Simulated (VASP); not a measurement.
# YSb (Fm-3m) in VASP: further runs

Runs on YSb. Level: PBEsol. Tasks: relaxation of cell and atoms.

All numbers are computed with VASP 6.6.1; they aren't measurements. Logs are shortened: lines on timing, memory, paths and dates and some standing lists are left out, and cuts for length are marked.

## (1) The cell of the first run

The structure is cubic, space group Fm-3m (No. 225). The conventional cell has a = 6.117 Å, b = 6.117 Å, c = 6.117 Å, α = 90.00°, β = 90.00°, γ = 90.00°. Y (site symmetry m-3m) has 6 Sb at 3.06 Å within 4.0 Å. Within 4.0 Å of Sb (site symmetry m-3m) lie 6 Y at 3.06 Å.

## (2) Relaxation of cell and atoms, PBEsol, target pressure 4 GPa, at which the enthalpy is minimised

Contents of INCAR:

```
ALGO = Normal ; EDIFF = 1E-7
EDIFFG = -0.002 ; ENCUT = 600
GGA = PS ; IBRION = 2
ISIF = 3 ; ISMEAR = -1
LASPH = T ; LCHARG = F
LREAL = F ; LWAVE = F
NELM = 80 ; NSW = 100
PREC = Accurate ; PSTRESS = 40.0
SIGMA = 0.05
```

Contents of KPOINTS:

```
k-points
0
Gamma
  14 14 14
```

Contents of POSCAR:

```
YSb
1.0
    0.0000000000      3.0584590350      3.0584590350
    3.0584590350      0.0000000000      3.0584590350
    3.0584590350      3.0584590350      0.0000000000
Y Sb
1 1
Direct
    0.5000000000      0.5000000000      0.5000000000
    0.0000000000      0.0000000000      0.0000000000
```

Potentials or basis: VASP PAW PBE potentials, release 64 (Y_sv, Sb).

On the command line:

```
> cat potpaw_PBE.64/Y_sv/POTCAR potpaw_PBE.64/Sb/POTCAR > POTCAR
> mpirun -np 1 vasp_std > vasp.out
```

OUTCAR:

```text
EDIFF = 1E-7
   EDIFFG = -0.002
   ENCUT = 600
   GGA = PS
   IBRION = 2
   ISIF = 3
   ISMEAR = -1
   LASPH = T
   LREAL = F
   NELM = 80
   NSW = 100
   PREC = Accurate
   PSTRESS = 40.0

 ion  position               nearest neighbor table
   1  0.500  0.500  0.500-   2 3.06   2 3.06   2 3.06   2 3.06   2 3.06   2 3.06
   2  0.000  0.000  0.000-   1 3.06   1 3.06   1 3.06   1 3.06   1 3.06   1 3.06

  LATTYP: Found a face centered cubic cell.
 ALAT       =     6.1169180700

  Lattice vectors:

 A1 = (   0.0000000000,   3.0584590350,   3.0584590350)
 A2 = (   3.0584590350,   0.0000000000,   3.0584590350)
 A3 = (   3.0584590350,   3.0584590350,   0.0000000000)

Analysis of symmetry for initial positions (statically):
=====================================================================
 Subroutine PRICEL returns:
 Original cell was already a primitive cell.

 Routine SETGRP: Setting up the symmetry group for a
 face centered cubic supercell.

 Subroutine GETGRP returns: Found 48 space group operations
 (whereof 48 operations were pure point group operations)
 out of a pool of 48 trial point group operations.

The static configuration has the point symmetry O_h .

Analysis of symmetry for dynamics (positions and initial velocities):
=====================================================================
 Subroutine PRICEL returns:
 Original cell was already a primitive cell.

 Routine SETGRP: Setting up the symmetry group for a
 face centered cubic supercell.

 Subroutine GETGRP returns: Found 48 space group operations
 (whereof 48 operations were pure point group operations)
 out of a pool of 48 trial point group operations.

The dynamic configuration has the point symmetry O_h .

 Subroutine INISYM returns: Found 48 space group operations
 (whereof 48 operations are pure point group operations),
 and found     1 'primitive' translations

----------------------------------------------------------------------------------------

                                     Primitive cell

  volume of cell :      57.2187

  direct lattice vectors                    reciprocal lattice vectors
     0.000000000  3.058459035  3.058459035    -0.163481019  0.163481019  0.163481019
     3.058459035  0.000000000  3.058459035     0.163481019 -0.163481019  0.163481019
     3.058459035  3.058459035  0.000000000     0.163481019  0.163481019 -0.163481019

  length of vectors
     4.325314247  4.325314247  4.325314247     0.283157431  0.283157431  0.283157431

  position of ions in fractional coordinates (direct lattice)
     0.500000000  0.500000000  0.500000000
     0.000000000  0.000000000  0.000000000

  ion indices of the primitive-cell ions
   primitive index   ion index
                 1           1
                 2           2

[... 66 lines left out ...]
   LNONCOLLINEAR =      F non collinear calculations
   LSORBIT =      F    spin-orbit coupling
   LASPH  =      T    aspherical Exc in radial PAW
   ENCUT  =  600.0 eV  44.10 Ry    6.64 a.u.   8.64  8.64  8.64*2*pi/ulx,y,z
   NELM   =     80;   NELMIN=  2; NELMDL= -5     # of ELM steps
   EDIFF  = 0.1E-06   stopping-criterion for ELM
   LREAL  =      F    real-space projection
   EDIFFG = -.2E-02   stopping-criterion for IOM
   NSW    =    100    number of steps for IOM
   IBRION =      2    ionic relax: 0-MD 1-quasi-New 2-CG
   NFREE  =      1    steps in history (QN), initial steepest desc. (CG)
   ISIF   =      3    stress and relaxation
   ISYM   =      2    0-nonsym 1-usesym 2-fastsym
   POTIM  = 0.5000    time-step for ionic-motion
   TEBEG  =    0.0;   TEEND  =   0.0 temperature during run
   PSTRESS=   40.0 pullay stress
   NELECT =      16.0000    total number of electrons
   NUPDOWN=      -1.0000    fix difference up-down
   EMIN   =  10.00;   EMAX   =-10.00  energy-range for DOS
   EFERMI =   0.00;   METHOD = LEGACY
   ISMEAR =    -1;   SIGMA  =   0.05  broadening in eV -4-tet -1-fermi 0-gaus
   EFERMI_NEDOS =   21; number of points for ismear=-14 and -15
   IALGO  =     38    algorithm
   IMIX   =      4    mixing-type and parameters
     AMIX     =   0.40;   BMIX     =  1.00
     AMIX_MAG =   1.60;   BMIX_MAG =  1.00
  volume/ion in A,a.u.               =      28.61       193.07
  Fermi-wavevector in a.u.,A,eV,Ry     =   1.070538  2.023024 15.592984  1.146052
  Thomas-Fermi vector in A             =   2.206251
   LORBIT       =      0    0 simple, 1 ext, 2 COOP (PROOUT), +10 PAW based schemes
   GGA     = PS    functional components
   LHFCALC =     F    Hartree Fock is set to
   AEXX    =    0.0000 exact exchange contribution
   IVDW    =     0    specifies the selected vdW correction
   LEPSILON=     F    determine dielectric tensor
   LRPA    =     F    only Hartree local field effects (RPA)
 conjugate gradient relaxation of ions
 non-spin polarized calculation
  energy-cutoff  :      600.00
  volume of cell :       57.22
 maximum number of plane-waves:      1932
   NGX = 17   NGY = 17   NGZ = 17

--------------------------------------- Ionic step        1  -------------------------------------------

 number of electron      16.0000001 magnetization

 Free energy of the ion-electron system (eV)
  ---------------------------------------------------
  ext. energy  EPLUGINS =         0.00000000
  ---------------------------------------------------
  free energy    TOTEN  =       -13.77990067 eV

  energy without entropy =      -13.77710853  energy(sigma->0) =      -13.77850460

 E-fermi :   5.2559     XC(G=0):  -9.9430

 val. band max:        5.2419774021   @ k =   0.4286   0.3571   0.0000
 cond. band min:       5.2622788509   @ k =  -0.0714   0.0714   0.0000
 fundamental gap:      0.0203014488
 Fermi energy:         5.2558915194

 k-point     1 :       0.0000    0.0000    0.0000
  band No.  band energies     occupation
      1     -37.3849      2.00000
      2     -17.3799      2.00000
      3     -17.3799      2.00000
      4     -17.3799      2.00000
      5      -4.7173      2.00000
      6       6.0878      0.00000
      7       6.0878      0.00000
      8       6.0878      0.00000
      9       6.3414      0.00000
     10       6.3414      0.00000
     11       6.3414      0.00000
     12       7.0133      0.00000
[... 534 lines left out ...]
--------------------------------------- Ionic step        6  -------------------------------------------

 number of electron      16.0000000 magnetization

 Free energy of the ion-electron system (eV)
  ---------------------------------------------------
  ext. energy  EPLUGINS =         0.00000000
  ---------------------------------------------------
  free energy    TOTEN  =       -13.74329263 eV

  energy without entropy =      -13.74040239  energy(sigma->0) =      -13.74184751

 E-fermi :   5.6859     XC(G=0): -10.1769

 val. band max:        5.6648971734   @ k =   0.1429   0.0714   0.0000
 cond. band min:       5.7070048715   @ k =  -0.0714   0.0714   0.0000
 fundamental gap:      0.0421076981
 Fermi energy:         5.6858644103

 k-point     1 :       0.0000    0.0000    0.0000
  band No.  band energies     occupation
      1     -36.7379      2.00000
      2     -16.7550      2.00000
      3     -16.7550      2.00000
      4     -16.7550      2.00000
      5      -4.4852      2.00000
      6       6.6402      0.00000
      7       6.6402      0.00000
      8       6.6402      0.00000
      9       6.7738      0.00000
     10       6.7738      0.00000
     11       6.7738      0.00000
     12       7.5290      0.00000
[... 378 lines left out ...]
  energy  without entropy=      -13.7404023943  energy(sigma->0) =      -13.74184751

  enthalpy is  TOTEN    =       -12.3899959870 eV   P V=        1.3532966414

 reached required accuracy - stopping structural energy minimisation
```

OSZICAR:

```text
N       E                     dE             d eps       ncg     rms          rms(c)
DAV:   1     0.598789150290E+02    0.59879E+02   -0.78982E+03  2496   0.130E+03
DAV:   2    -0.954955882694E+01   -0.69428E+02   -0.66258E+02  2924   0.254E+02
DAV:   3    -0.144282186306E+02   -0.48787E+01   -0.48064E+01  4516   0.480E+01
[... 59 lines left out ...]
DAV:   3    -0.137432906369E+02    0.82214E-05   -0.35151E-05  4028   0.382E-02    0.196E-02
DAV:   4    -0.137432917948E+02   -0.11579E-05   -0.21175E-06  2952   0.135E-02    0.845E-03
DAV:   5    -0.137432924020E+02   -0.60712E-06   -0.17128E-06  4604   0.610E-03    0.142E-03
DAV:   6    -0.137432925437E+02   -0.14173E-06   -0.54894E-08  1920   0.188E-03    0.846E-04
DAV:   7    -0.137432926284E+02   -0.84704E-07   -0.30713E-08  1388   0.107E-03
   6 F= -.12389996E+02 E0= -.12388551E+02  d E =-.643312E-05
```

Run time: 3.6 min. Hardware: 1 thread of AMD EPYC 9R45 (Zen 5), shared host; peak memory 0.28 GiB.

Results:

```yaml
Free_energy: -13.7433 eV
Relaxed_volume: 27.10 Å³/atom
Relaxed_cell: a = 4.248 Å, b = 4.248 Å, c = 4.248 Å, α = 60.00°, β = 60.00°, γ = 60.00°
Space_group_after_relaxing_to_0.1_Å: Fm-3m (No. 225)
Energy_change_on_relaxing_the_run_minimises_the_enthalpy: +18.3 meV/atom
Ionic_steps: 6
Pressure_after_relaxing: 4.0 GPa
Band_gap_on_the_k_mesh: zero (bands 8 and 9 overlap by 1.59 eV)
```

Step by step:
```
step  energy change (eV)  largest force (eV/Å)  pressure (GPa)  volume (Å³)
   1              0.0000                0.0000            0.07        57.22
   2              0.1357                0.0000            8.36        51.60
   3              0.0361                0.0000            3.97        54.23
   4              0.0376                0.0000            4.06        54.17
   5              0.0358                0.0000            3.95        54.24
   6              0.0366                0.0000            4.00        54.21
```

Final structure:
```
CELL_PARAMETERS angstrom
0.00000 3.00380 3.00380
3.00380 0.00000 3.00380
3.00380 3.00380 0.00000
ATOMIC_POSITIONS crystal
Y 0.50000 0.50000 0.50000
Sb 0.00000 0.00000 0.00000
```

Caveat: the cell is relaxed towards a set pressure, so the run minimises the enthalpy, not the energy; the PAW data sets were made with another functional, which shifts forces and pressure a little; spin-orbit coupling is left out, which moves the levels of the heavy elements.

## (3) Relaxation of cell and atoms, PBEsol, target pressure 7 GPa, at which the enthalpy is minimised

Contents of INCAR:

```
SYSTEM = YSb
PREC = Accurate
ENCUT = 600
EDIFF = 1E-7
ISMEAR = -1
SIGMA = 0.05
LREAL = .FALSE.
LASPH = .TRUE.
NELM = 60
ALGO = Normal
ISIF = 3
LWAVE = .FALSE.
LCHARG = .FALSE.
GGA = PS
IBRION = 2
NSW = 100
EDIFFG = -0.002
PSTRESS = 70.0
```

Contents of KPOINTS:

```
Automatic mesh
0
G
  14 14 14
  0 0 0
```

POSCAR is that of step 2.

Potentials or basis: VASP PAW PBE potentials, release 64 (Y_sv, Sb).

On the command line:

```
> cat potpaw_PBE.64/Y_sv/POTCAR potpaw_PBE.64/Sb/POTCAR > POTCAR
> mpirun -np 1 vasp_std > vasp.out
```

It took 3.7 min on 1 thread of AMD EPYC 9R45 (Zen 5), shared host; peak memory 0.28 GiB.

The run converged. Its results:

```
Free energy                                                : -13.6800 eV
Relaxed volume                                             : 26.17 Å³/atom
Relaxed cell                                               : a = 4.199 Å, b = 4.199 Å, c = 4.199 Å, α = 60.00°, β = 60.00°, γ = 60.00°
Space group after relaxing (to 0.1 Å)                      : Fm-3m (No. 225)
Energy change on relaxing (the run minimises the enthalpy) : +49.9 meV/atom
Ionic steps                                                : 6
Pressure after relaxing                                    : 7.0 GPa
Band gap on the k mesh                                     : zero (bands 8 and 9 overlap by 1.64 eV)
```

Step by step:
| step | energy change (eV) | largest force (eV/Å) | pressure (GPa) | volume (Å³) |
| --- | --- | --- | --- | --- |
| 1 | 0.0000 | 0.0000 | 0.07 | 57.22 |
| 2 | 0.4534 | 0.0000 | 17.51 | 47.57 |
| 3 | 0.0964 | 0.0000 | 6.86 | 52.43 |
| 4 | 0.1005 | 0.0000 | 7.02 | 52.33 |
| 5 | 0.0994 | 0.0000 | 6.98 | 52.36 |
| 6 | 0.0999 | 0.0000 | 7.00 | 52.35 |

Final structure:
```yaml
crystal:
  lattice:
    - [0.00000, 2.96908, 2.96908]
    - [2.96908, 0.00000, 2.96908]
    - [2.96908, 2.96908, 0.00000]
  atoms:
    - { symbol: Y, position: [0.50000, 0.50000, 0.50000] }
    - { symbol: Sb, position: [0.00000, 0.00000, 0.00000] }
```

Levels at points of the mesh, in eV from the Fermi level:
| k point | band 5 | band 6 | band 7 | band 8 | band 9 | band 10 | band 11 | band 12 |
| --- | --- | --- | --- | --- | --- | --- | --- | --- |
| (0.00, 0.00, 0.00) | -10.31 | 1.04 | 1.04 | 1.04 | 1.08 | 1.08 | 1.08 | 1.89 |
| (0.50, 0.00, 0.00) | -8.42 | -4.59 | -1.96 | -1.96 | 3.22 | 3.22 | 3.58 | 3.63 |
| (0.50, 0.50, 0.00) | -8.94 | -3.02 | -0.72 | -0.60 | -0.60 | 2.89 | 3.53 | 4.04 |

Caveat: the cell is relaxed towards a set pressure, so the run minimises the enthalpy, not the energy; the PAW data sets were made with another functional, which shifts forces and pressure a little; spin-orbit coupling is left out, which moves the levels of the heavy elements.

The gap in the log of VASP goes by the Fermi energy; the results here count the filled bands.